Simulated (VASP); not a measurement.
# Ac (Fm-3m) in VASP: notebook

Ac is run at these levels: LDA+U; tasks: single point.

All numbers are computed with VASP 6.6.1; they aren't measurements. Logs are shortened: lines on timing, memory, paths and dates and some standing lists are left out, and cuts for length are marked.

**1. The cell of the first run**

It takes space group Fm-3m (No. 225, cubic). Conventional cell: a = 5.275 Å, b = 5.275 Å, c = 5.275 Å, α = 90.00°, β = 90.00°, γ = 90.00°. Ac (site symmetry m-3m) has 12 Ac at 3.73 Å within 4.9 Å.

**2. Single point, LDA+U (36.70 Å³/atom)**

The input, INCAR:

```
SYSTEM = Ac
PREC = Accurate
ENCUT = 500
EDIFF = 1E-6
ISMEAR = 1
SIGMA = 0.1
LREAL = .False.
LASPH = .True.
NELM = 200
ALGO = Normal
ISIF = 2
LWAVE = .False.
LCHARG = .False.
LMAXMIX = 6
LDAU = .True.
LDAUTYPE = 2
LDAUL = 3
LDAUU = 5
LDAUJ = 0
LDAUPRINT = 1
NBANDS = 12
GGA_COMPAT = .False.
```

The input, KPOINTS:

```
regular mesh
0
Gamma
  9 9 9
  0 0 0
```

The input, POSCAR:

```
Ac
1.0
    0.0000000000      2.6376773153      2.6376773153
    2.6376773153      0.0000000000      2.6376773153
    2.6376773153      2.6376773153      0.0000000000
Ac
1
Direct
    0.0000000000      0.0000000000      0.0000000000
```

Potentials or basis: VASP PAW LDA potentials, release 64 (Ac).

On the command line:

```bash
$ cat potpaw_LDA.64/Ac/POTCAR > POTCAR
$ mpirun -np 1 vasp_std > vasp.out
```

OUTCAR:

```text
SYSTEM = Ac
   PREC = Accurate
   ENCUT = 500
   EDIFF = 1E-6
   ISMEAR = 1
   LREAL = .False.
   LASPH = .True.
   NELM = 200
   ISIF = 2

 ion  position               nearest neighbor table
   1  0.000  0.000  0.000-

  LATTYP: Found a face centered cubic cell.
 ALAT       =     5.2753546306

  Lattice vectors:

 A1 = (   0.0000000000,   2.6376773153,   2.6376773153)
 A2 = (   2.6376773153,   0.0000000000,   2.6376773153)
 A3 = (   2.6376773153,   2.6376773153,   0.0000000000)

Analysis of symmetry for initial positions (statically):
=====================================================================
 Subroutine PRICEL returns:
 Original cell was already a primitive cell.

 Routine SETGRP: Setting up the symmetry group for a
 face centered cubic supercell.

 Subroutine GETGRP returns: Found 48 space group operations
 (whereof 48 operations were pure point group operations)
 out of a pool of 48 trial point group operations.

The static configuration has the point symmetry O_h .

Analysis of symmetry for dynamics (positions and initial velocities):
=====================================================================
 Subroutine PRICEL returns:
 Original cell was already a primitive cell.

 Routine SETGRP: Setting up the symmetry group for a
 face centered cubic supercell.

 Subroutine GETGRP returns: Found 48 space group operations
 (whereof 48 operations were pure point group operations)
 out of a pool of 48 trial point group operations.

The dynamic configuration has the point symmetry O_h .

 Subroutine INISYM returns: Found 48 space group operations
 (whereof 48 operations are pure point group operations),
 and found     1 'primitive' translations

----------------------------------------------------------------------------------------

                                     Primitive cell

  volume of cell :      36.7024

  direct lattice vectors                    reciprocal lattice vectors
     0.000000000  2.637677315  2.637677315    -0.189560716  0.189560716  0.189560716
     2.637677315  0.000000000  2.637677315     0.189560716 -0.189560716  0.189560716
     2.637677315  2.637677315  0.000000000     0.189560716  0.189560716 -0.189560716

  length of vectors
     3.730239032  3.730239032  3.730239032     0.328328791  0.328328791  0.328328791

  position of ions in fractional coordinates (direct lattice)
     0.000000000  0.000000000  0.000000000

  ion indices of the primitive-cell ions
   primitive index   ion index
                 1           1

----------------------------------------------------------------------------------------

 KPOINTS: regular mesh

Automatic generation of k-mesh.
 Grid dimensions read from file:
 generate k-points for:    9    9    9

 Generating k-lattice:

  Cartesian coordinates                     Fractional coordinates (reciprocal lattice)
    -0.021062302  0.021062302  0.021062302     0.111111111  0.000000000  0.000000000
     0.021062302 -0.021062302  0.021062302     0.000000000  0.111111111  0.000000000
     0.021062302  0.021062302 -0.021062302     0.000000000  0.000000000  0.111111111

  Length of vectors
     0.036480977  0.036480977  0.036480977
[... 84 lines left out ...]
   LHFCALC =     F    Hartree Fock is set to
   AEXX    =    0.0000 exact exchange contribution
   IVDW    =     0    specifies the selected vdW correction
   LEPSILON=     F    determine dielectric tensor
   LRPA    =     F    only Hartree local field effects (RPA)
 non-spin polarized calculation
 Methfessel and Paxton  Order N= 1 SIGMA  =   0.10
  energy-cutoff  :      500.00
  volume of cell :       36.70
 maximum number of plane-waves:       944
   NGX = 13   NGY = 13   NGZ = 13

atom =   1  type =  1  l = 3

 onsite density matrix

spin component  1

  0.0027  0.0000  0.0008  0.0000 -0.0000 -0.0000 -0.0000
  0.0000  0.0047  0.0000  0.0000  0.0000  0.0000  0.0000
  0.0008  0.0000  0.0022 -0.0000 -0.0000  0.0000  0.0000
  0.0000  0.0000 -0.0000  0.0033 -0.0000 -0.0000  0.0000
 -0.0000  0.0000 -0.0000 -0.0000  0.0022 -0.0000 -0.0008
 -0.0000  0.0000  0.0000 -0.0000 -0.0000  0.0016 -0.0000
 -0.0000  0.0000  0.0000  0.0000 -0.0008 -0.0000  0.0027

spin component  2

  0.0027  0.0000  0.0008  0.0000 -0.0000 -0.0000 -0.0000
  0.0000  0.0047  0.0000  0.0000  0.0000  0.0000  0.0000
  0.0008  0.0000  0.0022 -0.0000 -0.0000  0.0000  0.0000
  0.0000  0.0000 -0.0000  0.0033 -0.0000 -0.0000  0.0000
 -0.0000  0.0000 -0.0000 -0.0000  0.0022 -0.0000 -0.0008
 -0.0000  0.0000  0.0000 -0.0000 -0.0000  0.0016 -0.0000
 -0.0000  0.0000  0.0000  0.0000 -0.0008 -0.0000  0.0027

 occupancies and eigenvectors

  o =  0.0016  v =  0.6103  0.0000 -0.7879 -0.0000 -0.0629  0.0200 -0.0487  0.0000  0.0000  0.0000  0.0000  0.0000  0.0000  0.0000      0.0000  0.0000  0.0000  0.0000  0.0000  0.0000  0.0000  0.0000  0.0000  0.0000  0.0000  0.0000  0.0000  0.0000
  o =  0.0016  v =  0.0000  0.0000  0.0000  0.0000  0.0000  0.0000  0.0000  0.6103  0.0000 -0.7879 -0.0000 -0.0629  0.0200 -0.0487      0.0000  0.0000  0.0000  0.0000  0.0000  0.0000  0.0000  0.0000  0.0000  0.0000  0.0000  0.0000  0.0000  0.0000
  o =  0.0016  v = -0.0469  0.0000  0.0605  0.0000 -0.7826 -0.1195 -0.6062  0.0000  0.0000  0.0000  0.0000  0.0000  0.0000  0.0000      0.0000  0.0000  0.0000  0.0000  0.0000  0.0000  0.0000  0.0000  0.0000  0.0000  0.0000  0.0000  0.0000  0.0000
  o =  0.0016  v =  0.0000  0.0000  0.0000  0.0000  0.0000  0.0000  0.0000 -0.0469  0.0000  0.0605  0.0000 -0.7826 -0.1195 -0.6062      0.0000  0.0000  0.0000  0.0000  0.0000  0.0000  0.0000  0.0000  0.0000  0.0000  0.0000  0.0000  0.0000  0.0000
  o =  0.0016  v = -0.0180 -0.0000  0.0232  0.0000 -0.0929  0.9926 -0.0720  0.0000  0.0000  0.0000  0.0000  0.0000  0.0000  0.0000      0.0000  0.0000  0.0000  0.0000  0.0000  0.0000  0.0000  0.0000  0.0000  0.0000  0.0000  0.0000  0.0000  0.0000
  o =  0.0016  v =  0.0000  0.0000  0.0000  0.0000  0.0000  0.0000  0.0000 -0.0180 -0.0000  0.0232  0.0000 -0.0929  0.9926 -0.0720      0.0000  0.0000  0.0000  0.0000  0.0000  0.0000  0.0000  0.0000  0.0000  0.0000  0.0000  0.0000  0.0000  0.0000
  o =  0.0033  v =  0.0556 -0.0000  0.0431 -0.9972 -0.0147  0.0000  0.0189  0.0000  0.0000  0.0000  0.0000  0.0000  0.0000  0.0000      0.0000  0.0000  0.0000  0.0000  0.0000  0.0000  0.0000  0.0000  0.0000  0.0000  0.0000  0.0000  0.0000  0.0000
  o =  0.0033  v =  0.0000  0.0000  0.0000  0.0000  0.0000  0.0000  0.0000  0.0556 -0.0000  0.0431 -0.9972 -0.0147  0.0000  0.0189      0.0000  0.0000  0.0000  0.0000  0.0000  0.0000  0.0000  0.0000  0.0000  0.0000  0.0000  0.0000  0.0000  0.0000
  o =  0.0033  v =  0.0000  0.0000  0.0000  0.0000  0.0000  0.0000  0.0000  0.0463 -0.0000  0.0358 -0.0198  0.6112 -0.0000 -0.7891      0.0000  0.0000  0.0000  0.0000  0.0000  0.0000  0.0000  0.0000  0.0000  0.0000  0.0000  0.0000  0.0000  0.0000
  o =  0.0033  v =  0.0463 -0.0000  0.0358 -0.0198  0.6112 -0.0000 -0.7891  0.0000  0.0000  0.0000  0.0000  0.0000  0.0000  0.0000      0.0000  0.0000  0.0000  0.0000  0.0000  0.0000  0.0000  0.0000  0.0000  0.0000  0.0000  0.0000  0.0000  0.0000
  o =  0.0033  v =  0.0000  0.0000  0.0000  0.0000  0.0000  0.0000  0.0000  0.7873 -0.0000  0.6098  0.0716 -0.0349 -0.0000  0.0450      0.0000  0.0000  0.0000  0.0000  0.0000  0.0000  0.0000  0.0000  0.0000  0.0000  0.0000  0.0000  0.0000  0.0000
  o =  0.0033  v =  0.7873 -0.0000  0.6098  0.0716 -0.0349 -0.0000  0.0450  0.0000  0.0000  0.0000  0.0000  0.0000  0.0000  0.0000      0.0000  0.0000  0.0000  0.0000  0.0000  0.0000  0.0000  0.0000  0.0000  0.0000  0.0000  0.0000  0.0000  0.0000
  o =  0.0047  v = -0.0000 -1.0000 -0.0000  0.0000 -0.0000 -0.0000  0.0000  0.0000  0.0000  0.0000  0.0000  0.0000  0.0000  0.0000      0.0000  0.0000  0.0000  0.0000  0.0000  0.0000  0.0000  0.0000  0.0000  0.0000  0.0000  0.0000  0.0000  0.0000
  o =  0.0047  v =  0.0000  0.0000  0.0000  0.0000  0.0000  0.0000  0.0000 -0.0000 -1.0000 -0.0000  0.0000 -0.0000 -0.0000  0.0000      0.0000  0.0000  0.0000  0.0000  0.0000  0.0000  0.0000  0.0000  0.0000  0.0000  0.0000  0.0000  0.0000  0.0000

 number of electron      11.0000001 magnetization

 Free energy of the ion-electron system (eV)
  ---------------------------------------------------
  ext. energy  EPLUGINS =         0.00000000
  ---------------------------------------------------
  free energy    TOTEN  =        -4.49322985 eV

  energy without entropy =       -4.49321104  energy(sigma->0) =       -4.49322358

 E-fermi :   7.7066     XC(G=0): -10.4496

 val. band max:        7.6073796712   @ k =  -0.4444   0.2222   0.1111
 cond. band min:       7.7265754760   @ k =  -0.3333   0.3333   0.1111
 fundamental gap:      0.1191958048
 Fermi energy:         7.7066142348

 k-point     1 :       0.0000    0.0000    0.0000
  band No.  band energies     occupation
      1     -27.6722      2.00000
      2      -6.4080      2.00000
      3      -6.4080      2.00000
      4      -6.4080      2.00000
      5       3.3696      2.00000
      6       9.2875     -0.00000
      7       9.2875     -0.00000
      8       9.2875     -0.00000
      9      11.3104      0.00000
     10      12.4990      0.00000
     11      12.4990      0.00000
     12      13.3934      0.00000
[... 331 lines left out ...]
 k-point    24 :       0.4444    0.4444    0.0000
  band No.  band energies     occupation
      1     -27.3937      2.00000
      2      -8.4848      2.00000
      3      -7.2159      2.00000
      4      -7.2159      2.00000
      5       5.1432      2.00000
      6       5.8833      2.00000
      7      11.9487      0.00000
      8      13.3072      0.00000
      9      13.3072      0.00000
     10      14.2321      0.00000
     11      15.4921      0.00000
     12      15.6344      0.00000

 [... further k-points ...]

------------------------ aborting loop because EDIFF is reached ----------------------------------------

  FORCE on cell =-STRESS in cart. coord.  units (eV):
  Direction    XX          YY          ZZ          XY          YZ          ZX
  --------------------------------------------------------------------------------------
  -------------------------------------------------------------------------------------
  Total        1.1875051      1.1875051      1.1875051      0.0000000      0.0000000     -0.0000000
  in kB       51.8383394     51.8383394     51.8383394      0.0000000      0.0000000     -0.0000000
  external PRESSURE =      51.8383394 kB  Pullay stress =       0.0000000 kB

 VOLUME and BASIS-vectors are now :
 -----------------------------------------------------------------------------
  energy-cutoff  :      500.00
  volume of cell :       36.70
      direct lattice vectors                 reciprocal lattice vectors
     0.000000000  2.637677315  2.637677315    -0.189560716  0.189560716  0.189560716
     2.637677315  0.000000000  2.637677315     0.189560716 -0.189560716  0.189560716
     2.637677315  2.637677315  0.000000000     0.189560716  0.189560716 -0.189560716

 POSITION                                       TOTAL-FORCE (eV/Angst)
 -----------------------------------------------------------------------------------
      0.00000      0.00000      0.00000        -0.000000      0.000000     -0.000000
 -----------------------------------------------------------------------------------
    total drift:                                0.000000      0.000000      0.000000

  FREE ENERGIE OF THE ION-ELECTRON SYSTEM (eV)
  ---------------------------------------------------
  free  energy   TOTEN  =        -4.4932298526 eV

  energy  without entropy=       -4.4932110358  energy(sigma->0) =       -4.49322358
```

Wall time 8.9 s (1 thread of Intel Xeon Platinum 8375C at 2.90GHz (Ice Lake), shared host); peak memory 0.16 GiB.

What came out:

| Property | Result |
| --- | --- |
| Free energy | -4.4932 eV |
| Pressure | 5.2 GPa |
| Band gap on the k mesh | zero (an odd number of electrons rules out a gap without spin polarisation) |

Eigenvalues of the final occupation matrices:
```
    site  spin  trace                         eigenvalues
site 1 f     1   0.02  0.00 0.00 0.00 0.00 0.00 0.00 0.00
site 1 f     2   0.02  0.00 0.00 0.00 0.00 0.00 0.00 0.00
```

Caveat: the cell stands under pressure; spin-orbit coupling is left out, which moves the levels of the heavy elements; U without spin polarisation on a metal has little footing; the U is typed as a test and isn't derived for this compound.

[end of part 1 of 2]

The gap in the log of VASP goes by the Fermi energy; the results here count the filled bands.